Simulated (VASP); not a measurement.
# SrSO4 (F-43m) in VASP: notebook

One crystal, SrSO4, is run at these levels: PBEsol; tasks: single point, relaxation of cell and atoms.

All numbers are computed with VASP 6.6.1; they aren't measurements. Logs are shortened: lines on timing, memory, paths and dates and some standing lists are left out, and cuts for length are marked.

## 1. The crystal as given

Symmetry: F-43m, No. 216, cubic system. Conventional cell: a = 7.117 Å, b = 7.117 Å, c = 7.117 Å, α = 90.00°, β = 90.00°, γ = 90.00°. Sr (site symmetry -43m) has 12 O at 2.96 Å as nearest neighbours. S (site symmetry -43m) is surrounded by 4 O at 1.48 Å. Around O (site symmetry 3m) lie 1 S at 1.48 Å.

The cell comes from a database or a generator and needn't be the stable form of this composition.

## 2. Single point, PBEsol

The input, INCAR:

```
SYSTEM = SrSO4
  PREC = Accurate
  ENCUT = 520
  EDIFF = 1E-6
  ISMEAR = 0
  SIGMA = 0.01
  LREAL = .False.
  LASPH = .True.
  NELM = 60
  ALGO = Normal
  ISIF = 2
  LWAVE = .False.
  LCHARG = .False.
  GGA = PS
  NBANDS = 29
```

The input, KPOINTS:

```
Automatic mesh
0
Gamma
  6 6 6
  0 0 0
```

The input, POSCAR:

```
SrSO4
1.0
    0.0000000000      3.5585769273      3.5585769273
    3.5585769273      0.0000000000      3.5585769273
    3.5585769273      3.5585769273      0.0000000000
Sr S O
1 1 4
Direct
    0.5000000000      0.5000000000      0.5000000000
    0.0000000000      0.0000000000      0.0000000000
    0.8795879194      0.8795879194      0.8795879194
    0.3612362417      0.8795879194      0.8795879194
    0.8795879194      0.3612362417      0.8795879194
    0.8795879194      0.8795879194      0.3612362417
```

Potentials or basis: VASP PAW PBE potentials, release 64 (Sr_sv, S, O).

Run with:

```bash
cat potpaw_PBE.64/Sr_sv/POTCAR potpaw_PBE.64/S/POTCAR potpaw_PBE.64/O/POTCAR > POTCAR
mpirun -np 1 vasp_std > vasp.out
```

OUTCAR:

```text
SYSTEM = SrSO4
   PREC = Accurate
   ENCUT = 520
   EDIFF = 1E-6
   ISMEAR = 0
   LREAL = .False.
   LASPH = .True.
   NELM = 60
   ISIF = 2
   GGA = PS

 ion  position               nearest neighbor table
   1  0.500  0.500  0.500-   4 2.96   5 2.96   6 2.96   3 2.96   3 2.96   3 2.96   4 2.96   4 2.96
                             6 2.96   5 2.96   5 2.96   6 2.96   2 3.56   2 3.56   2 3.56   2 3.56
   2  0.000  0.000  0.000-   4 1.48   5 1.48   6 1.48   3 1.48   1 3.56   1 3.56   1 3.56   1 3.56
                             1 3.56   1 3.56
   3  0.880  0.880  0.880-   2 1.48   1 2.96   1 2.96   1 2.96
   4  0.361  0.880  0.880-   2 1.48   1 2.96   1 2.96   1 2.96
   5  0.880  0.361  0.880-   2 1.48   1 2.96   1 2.96   1 2.96
   6  0.880  0.880  0.361-   2 1.48   1 2.96   1 2.96   1 2.96

  LATTYP: Found a face centered cubic cell.
 ALAT       =     7.1171538546

  Lattice vectors:

 A1 = (   0.0000000000,   3.5585769273,   3.5585769273)
 A2 = (   3.5585769273,   0.0000000000,   3.5585769273)
 A3 = (   3.5585769273,   3.5585769273,   0.0000000000)

Analysis of symmetry for initial positions (statically):
=====================================================================
 Subroutine PRICEL returns:
 Original cell was already a primitive cell.

 Routine SETGRP: Setting up the symmetry group for a
 face centered cubic supercell.

 Subroutine GETGRP returns: Found 24 space group operations
 (whereof 24 operations were pure point group operations)
 out of a pool of 48 trial point group operations.

The static configuration has the point symmetry T_d .

Analysis of symmetry for dynamics (positions and initial velocities):
=====================================================================
 Subroutine PRICEL returns:
 Original cell was already a primitive cell.

 Routine SETGRP: Setting up the symmetry group for a
 face centered cubic supercell.

 Subroutine GETGRP returns: Found 24 space group operations
 (whereof 24 operations were pure point group operations)
 out of a pool of 48 trial point group operations.

The dynamic configuration has the point symmetry T_d .

 Subroutine INISYM returns: Found 24 space group operations
 (whereof 24 operations are pure point group operations),
 and found     1 'primitive' translations

----------------------------------------------------------------------------------------

[... 94 lines left out ...]
   NSW    =      0    number of steps for IOM
   IBRION =     -1    ionic relax: 0-MD 1-quasi-New 2-CG
   NFREE  =      0    steps in history (QN), initial steepest desc. (CG)
   ISIF   =      2    stress and relaxation
   ISYM   =      2    0-nonsym 1-usesym 2-fastsym
   POTIM  = 0.5000    time-step for ionic-motion
   TEBEG  =    0.0;   TEEND  =   0.0 temperature during run
   PSTRESS=    0.0 pullay stress
   NELECT =      40.0000    total number of electrons
   NUPDOWN=      -1.0000    fix difference up-down
   EMIN   =  10.00;   EMAX   =-10.00  energy-range for DOS
   EFERMI =   0.00;   METHOD = LEGACY
   ISMEAR =     0;   SIGMA  =   0.01  broadening in eV -4-tet -1-fermi 0-gaus
   EFERMI_NEDOS =   21; number of points for ismear=-14 and -15
   IALGO  =     38    algorithm
   IMIX   =      4    mixing-type and parameters
     AMIX     =   0.40;   BMIX     =  1.00
     AMIX_MAG =   1.60;   BMIX_MAG =  1.00
  volume/ion in A,a.u.               =      15.02       101.37
  Fermi-wavevector in a.u.,A,eV,Ry     =   1.248749  2.359793 21.216571  1.559374
  Thomas-Fermi vector in A             =   2.382821
   LORBIT       =      0    0 simple, 1 ext, 2 COOP (PROOUT), +10 PAW based schemes
   GGA     = PS    functional components
   LHFCALC =     F    Hartree Fock is set to
   AEXX    =    0.0000 exact exchange contribution
   IVDW    =     0    specifies the selected vdW correction
   LEPSILON=     F    determine dielectric tensor
   LRPA    =     F    only Hartree local field effects (RPA)
 non-spin polarized calculation
 Gauss-broadening in eV      SIGMA  =   0.01
  energy-cutoff  :      520.00
  volume of cell :       90.13
 maximum number of plane-waves:      2452
 NGX is ok and might be reduce to    40
   NGX = 19   NGY = 19   NGZ = 19

 number of electron      39.9999998 magnetization

 Free energy of the ion-electron system (eV)
  ---------------------------------------------------
  ext. energy  EPLUGINS =         0.00000000
  ---------------------------------------------------
  free energy    TOTEN  =       -39.45652278 eV

  energy without entropy =      -39.45652278  energy(sigma->0) =      -39.45652278

 E-fermi :   1.4202     XC(G=0):  -9.2771

 val. band max:        1.3510917829   @ k =   0.5000   0.0000   0.0000
 cond. band min:       5.2490078649   @ k =   0.0000   0.0000   0.0000
 fundamental gap:      3.8979160820
 Fermi energy:         1.4201678893

 k-point     1 :       0.0000    0.0000    0.0000
  band No.  band energies     occupation
      1     -32.4437      2.00000
      2     -21.7928      2.00000
      3     -17.2866      2.00000
      4     -17.2866      2.00000
      5     -17.2866      2.00000
      6     -14.3701      2.00000
[... 501 lines left out ...]
     28      11.0791      0.00000
     29      11.1583      0.00000

------------------------ aborting loop because EDIFF is reached ----------------------------------------

  FORCE on cell =-STRESS in cart. coord.  units (eV):
  Direction    XX          YY          ZZ          XY          YZ          ZX
  --------------------------------------------------------------------------------------
  -------------------------------------------------------------------------------------
  Total       -0.2651085     -0.2651085     -0.2651085     -0.0000000      0.0000000     -0.0000000
  in kB       -4.7127584     -4.7127584     -4.7127584     -0.0000000      0.0000000     -0.0000000
  external PRESSURE =      -4.7127584 kB  Pullay stress =       0.0000000 kB

 VOLUME and BASIS-vectors are now :
 -----------------------------------------------------------------------------
  energy-cutoff  :      520.00
  volume of cell :       90.13
      direct lattice vectors                 reciprocal lattice vectors
     0.000000000  3.558576927  3.558576927    -0.140505604  0.140505604  0.140505604
     3.558576927  0.000000000  3.558576927     0.140505604 -0.140505604  0.140505604
     3.558576927  3.558576927  0.000000000     0.140505604  0.140505604 -0.140505604

 POSITION                                       TOTAL-FORCE (eV/Angst)
 -----------------------------------------------------------------------------------
      3.55858      3.55858      3.55858        -0.000000     -0.000000     -0.000000
      0.00000      0.00000      0.00000        -0.000000     -0.000000     -0.000000
      6.26016      6.26016      6.26016         0.062631      0.062631      0.062631
      6.26016      4.41557      4.41557         0.062631     -0.062631     -0.062631
      4.41557      6.26016      4.41557        -0.062631      0.062631     -0.062631
      4.41557      4.41557      6.26016        -0.062631     -0.062631      0.062631
 -----------------------------------------------------------------------------------
    total drift:                                0.000001      0.000001      0.000000

  FREE ENERGIE OF THE ION-ELECTRON SYSTEM (eV)
  ---------------------------------------------------
  free  energy   TOTEN  =       -39.4565227838 eV

  energy  without entropy=      -39.4565227838  energy(sigma->0) =      -39.45652278
```

stdout:

```text
POSCAR found type information on POSCAR SrS O
 POSCAR found :  3 types and       6 ions
 scaLAPACK will be used
 -----------------------------------------------------------------------------
|                                                                             |
|                                                                             |
|     You enforced a specific xc type in the INCAR file but a different       |
|     I HOPE YOU KNOW WHAT YOU ARE DOING!                                     |
|                                                                             |
 -----------------------------------------------------------------------------

 LDA part: xc-table for (Slater+PW92), standard interpolation
 POSCAR, INCAR and KPOINTS ok, starting setup
 FFT: planning ... GRIDC
 FFT: planning ... GRID_SOFT
 FFT: planning ... GRID
 WAVECAR not read
 entering main loop
```

Wall time 23 s (1 thread of Intel Xeon 6975P-C (Granite Rapids), shared host); peak memory 0.25 GiB.

Results:

- Free energy: -39.4565 eV
- Pressure: -0.5 GPa
- Largest force: 0.108 eV/Å
- Band gap on the k mesh: 3.90 eV, indirect (least direct gap 3.91 eV)

Forces in eV/Å, atoms in the order of the input:
```
Sr   0.000  0.000  0.000
S    0.000  0.000  0.000
O    0.063  0.063  0.063
O    0.063 -0.063 -0.063
O   -0.063  0.063 -0.063
O   -0.063 -0.063  0.063
```

Caveat: the PAW data sets were made with another functional, which shifts forces and pressure a little. A k mesh can miss the band edges.

## 3. Relaxation of cell and atoms, PBEsol

This run uses another cell than the first one, of 15.70 Å³/atom, 1.045 times its volume.

The input, INCAR:

```
SYSTEM = SrSO4
PREC = Accurate
ENCUT = 600
EDIFF = 1E-7
ISMEAR = 0
SIGMA = 0.01
LREAL = .FALSE.
LASPH = .TRUE.
NELM = 100
ALGO = Normal
ISIF = 3
LWAVE = .FALSE.
LCHARG = .FALSE.
GGA = PS
IBRION = 2
NSW = 100
EDIFFG = -0.05
```

The input, KPOINTS:

```
regular mesh
0
G
  6 6 6
  0 0 0
```

The input, POSCAR:

```
SrSO4
1.0
    0.0000000000      3.6115780000      3.6115780000
    3.6115780000      0.0000000000      3.6115780000
    3.6115780000      3.6115780000      0.0000000000
Sr S O
1 1 4
Direct
    0.5000000000      0.5000000000      0.5000000000
    0.0000000000      0.0000000000      0.0000000000
    0.8810570000      0.8810570000      0.8810570000
    0.3568290000      0.8810570000      0.8810570000
    0.8810570000      0.3568290000      0.8810570000
    0.8810570000      0.8810570000      0.3568290000
```

Potentials or basis: VASP PAW PBE potentials, release 64 (Sr_sv, S, O).

Run with:

```bash
cat potpaw_PBE.64/Sr_sv/POTCAR potpaw_PBE.64/S/POTCAR potpaw_PBE.64/O/POTCAR > POTCAR
mpirun -np 1 vasp_std > vasp.out
```

OUTCAR:

```text
SYSTEM = SrSO4
   PREC = Accurate
   ENCUT = 600
   EDIFF = 1E-7
   ISMEAR = 0
   LREAL = .FALSE.
   LASPH = .TRUE.
   NELM = 100
   ISIF = 3
   GGA = PS
   IBRION = 2
   NSW = 100
   EDIFFG = -0.05

 ion  position               nearest neighbor table
   1  0.500  0.500  0.500-   4 3.01   5 3.01   6 3.01   3 3.01   3 3.01   3 3.01   4 3.01   4 3.01
                             6 3.01   5 3.01   5 3.01   6 3.01   2 3.61   2 3.61   2 3.61   2 3.61
   2  0.000  0.000  0.000-   4 1.49   5 1.49   6 1.49   3 1.49   1 3.61   1 3.61   1 3.61   1 3.61
                             1 3.61   1 3.61
   3  0.881  0.881  0.881-   2 1.49   1 3.01   1 3.01   1 3.01
   4  0.357  0.881  0.881-   2 1.49   1 3.01   1 3.01   1 3.01
   5  0.881  0.357  0.881-   2 1.49   1 3.01   1 3.01   1 3.01
   6  0.881  0.881  0.357-   2 1.49   1 3.01   1 3.01   1 3.01

  LATTYP: Found a face centered cubic cell.
 ALAT       =     7.2231560000

  Lattice vectors:

 A1 = (   0.0000000000,   3.6115780000,   3.6115780000)
 A2 = (   3.6115780000,   0.0000000000,   3.6115780000)
 A3 = (   3.6115780000,   3.6115780000,   0.0000000000)

Analysis of symmetry for initial positions (statically):
=====================================================================
 Subroutine PRICEL returns:
 Original cell was already a primitive cell.

[... 161 lines left out ...]

 number of electron      39.9999990 magnetization

 Free energy of the ion-electron system (eV)
  ---------------------------------------------------
  ext. energy  EPLUGINS =         0.00000000
  ---------------------------------------------------
  free energy    TOTEN  =       -39.44708552 eV

  energy without entropy =      -39.44708552  energy(sigma->0) =      -39.44708552

------------------------ aborting loop because EDIFF is reached ----------------------------------------

  FORCE on cell =-STRESS in cart. coord.  units (eV):
  Direction    XX          YY          ZZ          XY          YZ          ZX
  --------------------------------------------------------------------------------------
  -------------------------------------------------------------------------------------
  Total       -1.5662375     -1.5662375     -1.5662375      0.0000000     -0.0000000      0.0000000
  in kB      -26.6346629    -26.6346629    -26.6346629      0.0000000     -0.0000000      0.0000000
  external PRESSURE =     -26.6346629 kB  Pullay stress =       0.0000000 kB
[... 147 lines left out ...]
--------------------------------------- Ionic step        5  -------------------------------------------

 number of electron      39.9999996 magnetization

 Free energy of the ion-electron system (eV)
  ---------------------------------------------------
  ext. energy  EPLUGINS =         0.00000000
  ---------------------------------------------------
  free energy    TOTEN  =       -39.48423516 eV

  energy without entropy =      -39.48423516  energy(sigma->0) =      -39.48423516

 E-fermi :   1.4788     XC(G=0):  -9.3080

 val. band max:        1.3943399349   @ k =   0.5000   0.0000   0.0000
 cond. band min:       5.3089977681   @ k =   0.0000   0.0000   0.0000
 fundamental gap:      3.9146578331
 Fermi energy:         1.4787951814

 k-point     1 :       0.0000    0.0000    0.0000
  band No.  band energies     occupation
      1     -32.3763      2.00000
      2     -21.8050      2.00000
      3     -17.2765      2.00000
      4     -17.2765      2.00000
      5     -17.2765      2.00000
      6     -14.3047      2.00000
[... 454 lines left out ...]
  FREE ENERGIE OF THE ION-ELECTRON SYSTEM (eV)
  ---------------------------------------------------
  free  energy   TOTEN  =       -39.4842351589 eV

  energy  without entropy=      -39.4842351589  energy(sigma->0) =      -39.48423516

 reached required accuracy - stopping structural energy minimisation
```

CONTCAR:

```text
SrSO4
   1.00000000000000
     0.0000000000000000    3.5505877049523029    3.5505877049523029
     3.5505877049523029   -0.0000000000000000    3.5505877049523029
     3.5505877049523029    3.5505877049523029    0.0000000000000000
  Sr              S               O
     1     1     4
Direct
     0.5000000000000000    0.5000000000000000    0.5000000000000000
     0.0000000000000000    0.0000000000000000    0.0000000000000000
     0.8795760202485888    0.8795760202485888    0.8795760202485888
     0.3612719392542267    0.8795760202485888    0.8795760202485888
     0.8795760202485888    0.3612719392542267    0.8795760202485888
     0.8795760202485888    0.8795760202485888    0.3612719392542267

  0.00000000E+00  0.00000000E+00  0.00000000E+00
  0.00000000E+00  0.00000000E+00  0.00000000E+00
  0.00000000E+00  0.00000000E+00  0.00000000E+00
  0.00000000E+00  0.00000000E+00  0.00000000E+00
  0.00000000E+00  0.00000000E+00  0.00000000E+00
  0.00000000E+00  0.00000000E+00  0.00000000E+00
```

Run time: 1.8 min. Hardware: 1 thread of Intel Xeon 6975P-C (Granite Rapids), shared host; peak memory 0.29 GiB.

Results:

```
Free energy                            : -39.4842 eV
Relaxed volume                         : 14.92 Å³/atom
Relaxed cell                           : a = 5.021 Å, b = 5.021 Å, c = 5.021 Å, α = 60.00°, β = 60.00°, γ = 60.00°
Space group after relaxing (to 0.05 Å) : F-43m (No. 216)
Energy gained by relaxing              : 6.2 meV/atom
Ionic steps                            : 5
Pressure after relaxing                : 0.1 GPa
Largest force after relaxing           : 0.018 eV/Å
Band gap on the k mesh                 : 3.91 eV, indirect (least direct gap 3.93 eV)
```

Forces on the atoms (eV/Å):
```
Sr   0.000  0.000  0.000
S    0.000  0.000  0.000
O   -0.010 -0.010 -0.010
O   -0.010  0.010  0.010
O    0.010 -0.010  0.010
O    0.010  0.010 -0.010
```

Step by step:
```csv
step,energy change (eV),largest force (eV/Å),pressure (GPa),volume (Å³)
1,0.0000,0.0920,-2.66,94.22
2,0.0023,1.0586,2.30,90.70
3,-0.0150,0.4454,-0.36,92.49
4,-0.0359,0.1208,-0.04,90.21
5,-0.0371,0.0181,0.09,89.52
```

Final structure:
```
Sr S O
1.0
     0.00000    3.55059    3.55059
     3.55059    0.00000    3.55059
     3.55059    3.55059    0.00000
Sr S O
1 1 4
Direct
  0.50000 0.50000 0.50000
  0.00000 0.00000 0.00000
  0.87958 0.87958 0.87958
  0.36127 0.87958 0.87958
  0.87958 0.36127 0.87958
  0.87958 0.87958 0.36127
```

Caveat: the PAW data sets were made with another functional, which shifts forces and pressure a little; the relaxation stopped at a loose force limit of 0.05 eV/Å, so its end isn't a converged minimum. A hybrid or GW would open this gap; PBEsol tends to underestimate it.
